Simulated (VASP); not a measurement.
# Cs: pressure against volume, fitted and tested on a withheld row

System: Cs, 1 Cs in the cell, space group Im-3m. From the study “Cs under strain”.

Method: PBE; plane waves and PAW (Cs_sv) (VASP 6.6.1). Settings shared by all rows: PAW datasets (Cs_sv), PAW release PBE 64, 5×5×5 k-mesh, ENCUT 400 eV, ISMEAR -1, SIGMA 0.05 eV. The k-sampling is coarse for a metal, so the Fermi level, pressures and the shape of the cell carry errors.

Each row is one run; the cell is scaled evenly and the fractional positions agree within 0.0002.

Computed values, one withheld:

| volume (Å³/atom) | pressure (GPa) |
| --- | --- |
| 102.73 | 0.2886 |
| 107.19 | 0.1703 |
| 111.66 | ? |
| 116.12 | -0.0118 |
| 120.59 | -0.0818 |

What pressure should the row at volume = 111.66 Å³/atom hold? Fit a suitable law to the other rows.

**Law.** The bulk modulus is B = −dP/d ln V, and it changes with volume, so the pressure is fitted as a parabola in u = ln(V/111.66). In symbols, P = c0 + c1 u + c2 u², with pressure in GPa.

**Fit.** Least squares on 4 rows gives c0 = 0.07107, c1 = -2.28247 and c2 = 3.89021.

| volume (Å³/atom) | u | computed | fit | computed − fit |
| --- | --- | --- | --- | --- |
| 102.73 | -0.083354 | 0.2886 | 0.28835 | 0.00025 |
| 107.19 | -0.040856 | 0.1703 | 0.17082 | -0.00052 |
| 116.12 | 0.039166 | -0.0118 | -0.01236 | 0.00056 |
| 120.59 | 0.076938 | -0.0818 | -0.08151 | -0.00029 |

At V = 111.66, where u = 0, the slope gives B = −dP/d ln V = 2.28 GPa. The fit crosses zero pressure at u = 0.033, V = 115.4 Å³/atom.

**Prediction.** At volume = 111.66 Å³/atom, u = 0, so the law predicts 0.07107 GPa. The computed value is 0.0719 GPa, 0.00083 above the prediction (1.2 % of it). The row lies between fitted rows, so this is an interpolation.

Wall times in the study that this comes from, which may hold more runs than are used here (VASP, SCF and bands, PBE, Cs, 1 atom, k-mesh 5×5×5, cutoff 400 eV): 5 runs, 28 to 35 s each, on 2 MPI ranks of AMD EPYC 7R43 (Zen 3), shared host.

[Hosts, paths, dates, database ids (printed as entryN), source tags and the programs' standing remarks are cut or masked in the printed files.]

[A measured line is paired with the nearest computed mode of its activity, which favours agreement.]

[In band tables of VASP the shares of atoms and orbitals are scaled to a sum of 1 inside the atoms' spheres.]
